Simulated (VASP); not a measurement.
# FeClO (Pmmn) in VASP: single point with LDA+U

Aim: the single point of FeClO with LDA+U.

Program: VASP 6.6.1. These are calculated values, not measurements. Logs are shortened: lines on timing, memory, paths and dates and some standing lists are left out, and cuts for length are marked.

### 1 The cell of the first run

It takes space group Pmmn (No. 59, orthorhombic). The conventional cell has a = 3.267 Å, b = 3.712 Å, c = 7.650 Å, α = 90.00°, β = 90.00°, γ = 90.00°. Within 2.5 Å of Fe (site symmetry mm2) lie 4 O at 1.86 to 2.14 Å and 2 Cl at 2.28 Å. Within 3.0 Å of Cl (site symmetry mm2) lie 2 Fe at 2.28 Å and 5 O at 2.97 to 3.00 Å. Within 2.5 Å of O (site symmetry mm2) lie 4 Fe at 1.86 to 2.14 Å.

### 2 Single point, LDA+U, collinear spin, antiferromagnetic start

The input, INCAR:

```
ALGO = Normal ; EDIFF = 1E-6
ENCUT = 520 ; GGA = CA
ISIF = 2 ; ISMEAR = -1
ISPIN = 2 ; KPAR = 4
LASPH = T ; LCHARG = F
LDAU = T ; LDAUJ = 0 0 0
LDAUL = 2 -1 -1 ; LDAUPRINT = 1
LDAUTYPE = 2 ; LDAUU = 2.7 0 0
LMAXMIX = 4 ; LORBIT = 11
LREAL = F ; LWAVE = F
MAGMOM = 3.83 -3.83 3.83 -3.83 0 0 0 0 0 0 0 0 ; NBANDS = 58
NELM = 150 ; PREC = Accurate
SIGMA = 0.1
```

The input, KPOINTS:

```
k-points
0
Gamma
  5 6 3
```

The input, POSCAR:

```
FeClO
1.0
    6.5340000000      0.0000000000      0.0000000000
    3.2670000000      3.7125000000      0.0000000000
    0.0000000000      0.0000000000      7.6500000000
Fe Cl O
4 4 4
Direct
    0.7500000000      0.5000000000      0.0970000000
    0.2500000000      0.5000000000      0.0970000000
    0.2500000000      0.0000000000      0.9030000000
    0.7500000000      0.0000000000      0.9030000000
    0.0000000000      0.5000000000      0.3050000000
    0.5000000000      0.5000000000      0.3050000000
    0.0000000000      0.0000000000      0.6950000000
    0.5000000000      0.0000000000      0.6950000000
    0.0000000000      0.5000000000      0.9170000000
    0.5000000000      0.5000000000      0.9170000000
    0.0000000000      0.0000000000      0.0830000000
    0.5000000000      0.0000000000      0.0830000000
```

Potentials or basis: VASP PAW LDA potentials, release 64 (Fe, Cl, O).

Launch:

```
$ cat potpaw_LDA.64/Fe/POTCAR potpaw_LDA.64/Cl/POTCAR potpaw_LDA.64/O/POTCAR > POTCAR
$ mpirun -np 4 vasp_std > vasp.out
```

OUTCAR:

```text
EDIFF = 1E-6
   ENCUT = 520
   GGA = CA
   ISIF = 2
   ISMEAR = -1
   ISPIN = 2
   LASPH = T
   LORBIT = 11
   LREAL = F
   NELM = 150
   PREC = Accurate

 ion  position               nearest neighbor table
   1  0.750  0.500  0.097-  12 1.86  11 1.86   9 2.14  10 2.14   5 2.28   6 2.28   3 2.88   4 2.88
                             4 2.88   3 2.88
   2  0.250  0.500  0.097-  11 1.86  12 1.86   9 2.14  10 2.14   5 2.28   6 2.28   3 2.88   4 2.88
                             3 2.88   4 2.88
   3  0.250  0.000  0.903-   9 1.86  10 1.86  12 2.14  11 2.14   7 2.28   8 2.28   1 2.88   2 2.88
                             2 2.88   1 2.88
   4  0.750  0.000  0.903-  10 1.86   9 1.86  12 2.14  11 2.14   7 2.28   8 2.28   1 2.88   2 2.88
                             1 2.88   2 2.88
   5  0.000  0.500  0.305-   1 2.28   2 2.28
   6  0.500  0.500  0.305-   1 2.28   2 2.28
   7  0.000  0.000  0.695-   3 2.28   4 2.28
   8  0.500  0.000  0.695-   3 2.28   4 2.28
   9  0.000  0.500  0.917-   4 1.86   3 1.86   1 2.14   2 2.14
  10  0.500  0.500  0.917-   3 1.86   4 1.86   1 2.14   2 2.14
  11  0.000  0.000  0.083-   1 1.86   2 1.86   4 2.14   3 2.14
  12  0.500  0.000  0.083-   2 1.86   1 1.86   4 2.14   3 2.14

  LATTYP: Found a base centered orthorhombic cell.
 ALAT       =     6.5340000000
 B/A-ratio  =     1.1363636364
 C/A-ratio  =     1.1707988981

  Lattice vectors:

 A1 = (   3.2670000000,  -3.7125000000,   0.0000000000)
 A2 = (   3.2670000000,   3.7125000000,   0.0000000000)
 A3 = (   0.0000000000,   0.0000000000,   7.6500000000)

Analysis of symmetry for initial positions (statically):
=====================================================================
 Subroutine PRICEL returns following result:

  LATTYP: Found a simple orthorhombic cell.
 ALAT       =     3.2670000000
 B/A-ratio  =     1.1363636364
 C/A-ratio  =     2.3415977961
[... 12 lines left out ...]
 Subroutine GETGRP returns: Found  8 space group operations
 (whereof  4 operations were pure point group operations)
 out of a pool of  8 trial point group operations.

The static configuration has the point symmetry C_2v.
 The point group associated with its full space group is D_2h.

Analysis of symmetry for dynamics (positions and initial velocities):
=====================================================================
 Subroutine PRICEL returns following result:

  LATTYP: Found a simple orthorhombic cell.
 ALAT       =     3.2670000000
 B/A-ratio  =     1.1363636364
 C/A-ratio  =     2.3415977961
[... 12 lines left out ...]
 Subroutine GETGRP returns: Found  8 space group operations
 (whereof  4 operations were pure point group operations)
 out of a pool of  8 trial point group operations.

The dynamic configuration has the point symmetry C_2v.
 The point group associated with its full space group is D_2h.

Analysis of structural, dynamic, and magnetic symmetry:
=====================================================================
 Subroutine PRICEL returns following result:

  LATTYP: Found a simple orthorhombic cell.
 ALAT       =     3.2670000000
 B/A-ratio  =     1.1363636364
 C/A-ratio  =     2.3415977961
[... 12 lines left out ...]
 Subroutine GETGRP returns: Found  4 space group operations
 (whereof  2 operations were pure point group operations)
 out of a pool of  8 trial point group operations.

The overall configuration has the point symmetry C_2 .
 The point group associated with its full space group is C_2h.

[... 146 lines left out ...]
   IMIX   =      4    mixing-type and parameters
     AMIX     =   0.40;   BMIX     =  1.00
     AMIX_MAG =   1.60;   BMIX_MAG =  1.00
  volume/ion in A,a.u.               =      15.46       104.36
  Fermi-wavevector in a.u.,A,eV,Ry     =   1.256991  2.375369 21.497572  1.580027
  Thomas-Fermi vector in A             =   2.390672
   LORBIT       =     11    0 simple, 1 ext, 2 COOP (PROOUT), +10 PAW based schemes
 LDA+U is selected, type is set to LDAUTYPE =  2
   angular momentum for each species LDAUL =     2   -1   -1
   U (eV)           for each species LDAUU =   2.7  0.0  0.0
   J (eV)           for each species LDAUJ =   0.0  0.0  0.0
   GGA     = CA    functional components
   LHFCALC =     F    Hartree Fock is set to
   AEXX    =    0.0000 exact exchange contribution
   IVDW    =     0    specifies the selected vdW correction
   LEPSILON=     F    determine dielectric tensor
   LRPA    =     F    only Hartree local field effects (RPA)
 spin polarized calculation
  energy-cutoff  :      520.00
  volume of cell :      185.57
 maximum number of plane-waves:      5012
 NGX is ok and might be reduce to    50
   NGX = 25   NGY = 19   NGZ = 29

 number of electron      84.0000001 magnetization      -0.0000000

atom =   1  type =  1  l = 2

 onsite density matrix

spin component  1
[... 116 lines left out ...]
  o =  0.1110  v =  0.0391  0.0000 -0.8856 -0.0000  0.4628  0.0000  0.0000  0.0000  0.0000  0.0000      0.0000  0.0000  0.0000  0.0000  0.0000  0.0000  0.0000  0.0000  0.0000  0.0000
  o =  0.1352  v =  0.9992 -0.0000  0.0332  0.0000 -0.0208  0.0000  0.0000  0.0000  0.0000  0.0000      0.0000  0.0000  0.0000  0.0000  0.0000  0.0000  0.0000  0.0000  0.0000  0.0000
  o =  0.1715  v = -0.0000 -0.9994 -0.0000  0.0337  0.0000  0.0000  0.0000  0.0000  0.0000  0.0000      0.0000  0.0000  0.0000  0.0000  0.0000  0.0000  0.0000  0.0000  0.0000  0.0000
  o =  0.2983  v =  0.0000 -0.0337 -0.0000 -0.9994  0.0000  0.0000  0.0000  0.0000  0.0000  0.0000      0.0000  0.0000  0.0000  0.0000  0.0000  0.0000  0.0000  0.0000  0.0000  0.0000
  o =  0.3734  v =  0.0031  0.0000  0.4632  0.0000  0.8862  0.0000  0.0000  0.0000  0.0000  0.0000      0.0000  0.0000  0.0000  0.0000  0.0000  0.0000  0.0000  0.0000  0.0000  0.0000
  o =  0.9610  v =  0.0000  0.0000  0.0000  0.0000  0.0000  0.0467 -0.0000  0.9120 -0.0000 -0.4075      0.0000  0.0000  0.0000  0.0000  0.0000  0.0000  0.0000  0.0000  0.0000  0.0000
  o =  0.9722  v =  0.0000  0.0000  0.0000  0.0000  0.0000  0.0000 -0.9979 -0.0000  0.0655 -0.0000      0.0000  0.0000  0.0000  0.0000  0.0000  0.0000  0.0000  0.0000  0.0000  0.0000
  o =  0.9730  v =  0.0000  0.0000  0.0000  0.0000  0.0000  0.9988  0.0000 -0.0477  0.0000  0.0077      0.0000  0.0000  0.0000  0.0000  0.0000  0.0000  0.0000  0.0000  0.0000  0.0000
  o =  1.0147  v =  0.0000  0.0000  0.0000  0.0000  0.0000  0.0000  0.0655  0.0000  0.9979  0.0000      0.0000  0.0000  0.0000  0.0000  0.0000  0.0000  0.0000  0.0000  0.0000  0.0000
  o =  1.0315  v =  0.0000  0.0000  0.0000  0.0000  0.0000 -0.0125  0.0000 -0.4073 -0.0000 -0.9132      0.0000  0.0000  0.0000  0.0000  0.0000  0.0000  0.0000  0.0000  0.0000  0.0000

 number of electron      84.0000001 magnetization       0.0000000

 Free energy of the ion-electron system (eV)
  ---------------------------------------------------
  ext. energy  EPLUGINS =         0.00000000
  ---------------------------------------------------
  free energy    TOTEN  =       -73.12495378 eV

  energy without entropy =      -73.11602607  energy(sigma->0) =      -73.12048993

 E-fermi :   2.3659     XC(G=0): -10.2818

 val. band max:        1.9578999366   @ k =   0.4000   0.5000   0.0000
 cond. band min:       2.8516939265   @ k =   0.0000   0.0000   0.3333
 fundamental gap:      0.8937939899
 Fermi energy:         2.3659327987

 spin component 1

 k-point     1 :       0.0000    0.0000    0.0000
  band No.  band energies     occupation
      1     -16.9338      1.00000
      2     -15.8228      1.00000
      3     -15.6680      1.00000
      4     -15.6676      1.00000
      5     -12.5141      1.00000
      6     -12.4895      1.00000
[... 2729 lines left out ...]
     53       9.2600      0.00000
     54      10.1056      0.00000

 [... further k-points ...]

 [bands above 54 left out]

------------------------ aborting loop because EDIFF is reached ----------------------------------------

  FORCE on cell =-STRESS in cart. coord.  units (eV):
  Direction    XX          YY          ZZ          XY          YZ          ZX
  --------------------------------------------------------------------------------------
  -------------------------------------------------------------------------------------
  Total        4.0842969     10.4460784      4.7777785      0.7481660      0.0000000      0.0000000
  in kB       35.2631304     90.1896777     41.2505330      6.4595393      0.0000000      0.0000000
  external PRESSURE =      55.5677804 kB  Pullay stress =       0.0000000 kB

 VOLUME and BASIS-vectors are now :
 -----------------------------------------------------------------------------
  energy-cutoff  :      520.00
  volume of cell :      185.57
      direct lattice vectors                 reciprocal lattice vectors
     6.534000000  0.000000000  0.000000000     0.153045608 -0.134680135  0.000000000
     3.267000000  3.712500000  0.000000000     0.000000000  0.269360269  0.000000000
     0.000000000  0.000000000  7.650000000     0.000000000  0.000000000  0.130718954

 POSITION                                       TOTAL-FORCE (eV/Angst)
 -----------------------------------------------------------------------------------
      6.53400      1.85625      0.74205        -0.000000      0.000000      0.825447
      3.26700      1.85625      0.74205        -0.000000      0.000000      0.825447
      1.63350      0.00000      6.90795        -0.000000      0.000000     -0.825447
      4.90050      0.00000      6.90795        -0.000000      0.000000     -0.825447
      1.63350      1.85625      2.33325        -0.000000     -0.000000      0.802866
      4.90050      1.85625      2.33325        -0.000000     -0.000000      0.802866
      0.00000      0.00000      5.31675        -0.000000      0.000000     -0.802866
      3.26700      0.00000      5.31675        -0.000000      0.000000     -0.802866
      1.63350      1.85625      7.01505        -0.000000      0.000000      1.422577
      4.90050      1.85625      7.01505        -0.000000      0.000000      1.422577
      0.00000      0.00000      0.63495         0.000000     -0.000000     -1.422577
      3.26700      0.00000      0.63495         0.000000     -0.000000     -1.422577
 -----------------------------------------------------------------------------------
    total drift:                                0.000000      0.000000      0.000000

  FREE ENERGIE OF THE ION-ELECTRON SYSTEM (eV)
  ---------------------------------------------------
  free  energy   TOTEN  =       -73.1249537797 eV

  energy  without entropy=      -73.1160260737  energy(sigma->0) =      -73.12048993

 total charge

# of ion       s       p       d       tot
------------------------------------------
    1        0.413   0.610   6.011   7.035
    2        0.413   0.610   6.011   7.035
    3        0.413   0.610   6.011   7.035
    4        0.413   0.610   6.011   7.035
    5        1.604   3.507   0.000   5.111
    6        1.604   3.507   0.000   5.111
    7        1.604   3.507   0.000   5.111
    8        1.604   3.507   0.000   5.111
    9        1.564   3.450   0.000   5.014
   10        1.564   3.450   0.000   5.014
   11        1.564   3.450   0.000   5.014
   12        1.564   3.450   0.000   5.014
--------------------------------------------------
tot         14.323  30.268  24.046  68.637

 magnetization (x)

# of ion       s       p       d       tot
------------------------------------------
    1        0.012   0.012   3.860   3.884
    2       -0.012  -0.012  -3.860  -3.884
    3        0.012   0.012   3.860   3.884
    4       -0.012  -0.012  -3.860  -3.884
    5        0.000   0.000   0.000   0.000
    6        0.000   0.000   0.000   0.000
    7        0.000   0.000   0.000   0.000
    8        0.000   0.000   0.000   0.000
    9        0.000   0.000   0.000   0.000
   10        0.000   0.000   0.000   0.000
   11        0.000   0.000   0.000   0.000
   12        0.000   0.000   0.000   0.000
--------------------------------------------------
tot          0.000   0.000   0.000   0.000
```

It took 6.4 min on 4 MPI ranks of Intel Xeon Platinum 8259CL at 2.50GHz (Skylake/Cascade Lake), shared host; peak memory 0.62 GiB.

What came out:

- Free energy: -73.1250 eV
- Pressure: 5.6 GPa
- Largest force: 1.423 eV/Å
- Band gap on the k mesh: 0.89 eV
- Net moment: 0.00 μB per cell
- Site moments: Fe +3.88, -3.88 (each value once); Cl +0.00; O +0.00 μB
- Valence electrons inside the program's atomic spheres: Fe 7.04; Cl 5.11; O 5.01

Forces on the atoms (eV/Å):
```
Fe   0.000  0.000  0.825
Fe   0.000  0.000  0.825
Fe   0.000  0.000 -0.825
Fe   0.000  0.000 -0.825
Cl   0.000  0.000  0.803
Cl   0.000  0.000  0.803
Cl   0.000  0.000 -0.803
Cl   0.000  0.000 -0.803
O    0.000  0.000  1.423
O    0.000  0.000  1.423
O    0.000  0.000 -1.423
O    0.000  0.000 -1.423
```

Stress tensor (GPa, compression positive):
```
3.53 0.65 0.00
0.65 9.02 0.00
0.00 0.00 4.13
```

Levels at points of the mesh, in eV from the valence-band top:
Spin up:
```
           k point  band 40  band 41  band 42  band 43  band 44  band 45
(0.00, 0.00, 0.00)    -0.68    -0.46    -0.29     0.92     1.26     1.29
(0.00, 0.50, 0.00)    -0.95    -0.35    -0.35     1.03     1.03     1.35
```
Spin down:
```tsv
k point	band 40	band 41	band 42	band 43	band 44	band 45
(0.00, 0.00, 0.00)	-0.68	-0.46	-0.29	0.92	1.26	1.29
(0.00, 0.50, 0.00)	-0.95	-0.35	-0.35	1.03	1.03	1.35
```

Eigenvalues of the final occupation matrices:
| site | spin | trace | eigenvalues |
| --- | --- | --- | --- |
| site 1 d | 1 | 4.95 | 0.96 0.97 0.97 1.01 1.03 |
| site 1 d | 2 | 1.09 | 0.11 0.14 0.17 0.30 0.37 |
| site 2 d | 1 | 1.09 | 0.11 0.14 0.17 0.30 0.37 |
| site 2 d | 2 | 4.95 | 0.96 0.97 0.97 1.01 1.03 |
| site 3 d | 1 | 4.95 | 0.96 0.97 0.97 1.01 1.03 |
| site 3 d | 2 | 1.09 | 0.11 0.14 0.17 0.30 0.37 |
| site 4 d | 1 | 1.09 | 0.11 0.14 0.17 0.30 0.37 |
| site 4 d | 2 | 4.95 | 0.96 0.97 0.97 1.01 1.03 |

Caveat: the stress differs along the axes, from 4 to 9 GPa; forces of over 1 eV/Å act on the atoms, so gaps and moduli don't describe the material at rest. A k mesh can miss the band edges.
